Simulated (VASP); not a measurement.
NdSb:

```
Nd Sb
1.0
     0.00000    3.16900    3.16900
     3.16900    0.00000    3.16900
     3.16900    3.16900    0.00000
Nd Sb
1 1
Direct
  0.00000 0.00000 0.00000
  0.50000 0.50000 0.50000
```

- Program: VASP 6.6.1
- Task: relaxation of cell and atoms
- Functional: PBE
- Potentials or basis: VASP PAW PBE potentials, release 64 (Nd_3, Sb), 4f in core
- Cutoff: 600 eV
- k mesh: 7 × 7 × 7
- Occupations: fermi-dirac, width 0.05 eV
- Spin: collinear spin, ferromagnetic start
- Starting moments: [3.0, 0.0] μB

At the start: pressure 1.7 GPa; volume 31.82 Å³/atom.

Q: How do energy, volume and symmetry change on relaxing?

A: Over 3 steps the energy falls by 4.7 meV/atom and the volume is 32.75 Å³/atom (+2.9 %); space group Fm-3m (No. 225, to 0.05 Å); moment 0.00 μB per cell.

The path:
```csv
step,energy change (eV),largest force (eV/Å),pressure (GPa),volume (Å³)
1,0.0000,0.0000,1.68,63.65
2,-0.0053,0.0000,-1.03,66.78
3,-0.0095,0.0000,0.00,65.50
```

Final structure:
```
CELL_PARAMETERS angstrom
0.00000 3.19939 3.19939
3.19939 0.00000 3.19939
3.19939 3.19939 0.00000
ATOMIC_POSITIONS crystal
Nd 0.00000 0.00000 0.00000
Sb 0.50000 0.50000 0.50000
```

Caveat: the magnetic or orbital state may not be the lowest.

Run time: the PBE cell relaxation behind this (2 atoms in its input) took 70 s on one MPI rank of Intel Xeon 6975P-C (Granite Rapids). Command: `mpirun -np 1 vasp_std > vasp.out`. The host was shared, so the time is rough.
